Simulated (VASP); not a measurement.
# TiNbB2 under changes of volume

One of the cells (11.292 Å³/atom); the others are scaled copies at fixed shape and fractional positions:

```
Nb Ti B
1.0
     3.12099    0.00000    0.00000
     0.00000    1.65930    4.36079
     0.00000   -1.65930    4.36079
Nb Ti B
1 1 2
Direct
  0.50000 0.85360 0.85360
  0.00000 0.14451 0.14451
  0.00000 0.44347 0.44347
  0.50000 0.55841 0.55841
```

The cell comes from a database or a generator and needn't be the stable form of this composition.

```yaml
Program: VASP 6.6.1
Functional: PBEsol
Potentials_or_basis: VASP PAW PBE potentials, release 64 (Nb_sv, Ti_sv, B)
Cutoff: 520 eV
k_mesh: 9 × 9 × 9
Occupations: fermi-dirac, width 0.05 eV
Spin: no spin polarisation
```

```tsv
volume (Å³/atom)	energy over the lowest point (meV/atom)	pressure (GPa)	largest force (eV/Å)
10.406	11.80	10.0	0.154
10.627	2.04	4.1	0.100
10.849	0.00	-1.2	0.079
11.292	?	?	?
11.513	33.13	-14.3	0.289
11.734	55.22	-17.8	0.350
```

Q: What does the run at 11.292 Å³/atom give?

A: Energy over the lowest point 16.19 meV/atom; pressure -10.3 GPa; largest force 0.224 eV/Å.

Worked out: A Birch-Murnaghan fit of order 3 (a polynomial in V^(-2/3)) to the other rows has its minimum at 10.80 Å³/atom with B0 = V·E''(V) = 252 GPa and B' = 3.9 at fixed shape and positions, which overstates the stiffness. It gives 16.20 meV/atom at 11.292 Å³/atom, against the run's 16.19, and -dE/dV = -10.3 GPa, against -10.3.

Energies are extrapolated to zero smearing.

Caveats: the PAW data sets were made with another functional, which shifts forces and pressure a little.

Time and hardware: 6 timed runs behind this (PBEsol equation of state; inputs of 4 atoms) took 74 to 82 s of wall time each (median 75 s), on one MPI rank of Intel Xeon 6975P-C (Granite Rapids). Launch command: `mpirun -np 1 vasp_std > vasp.out`. The hosts were shared, so the times are rough.
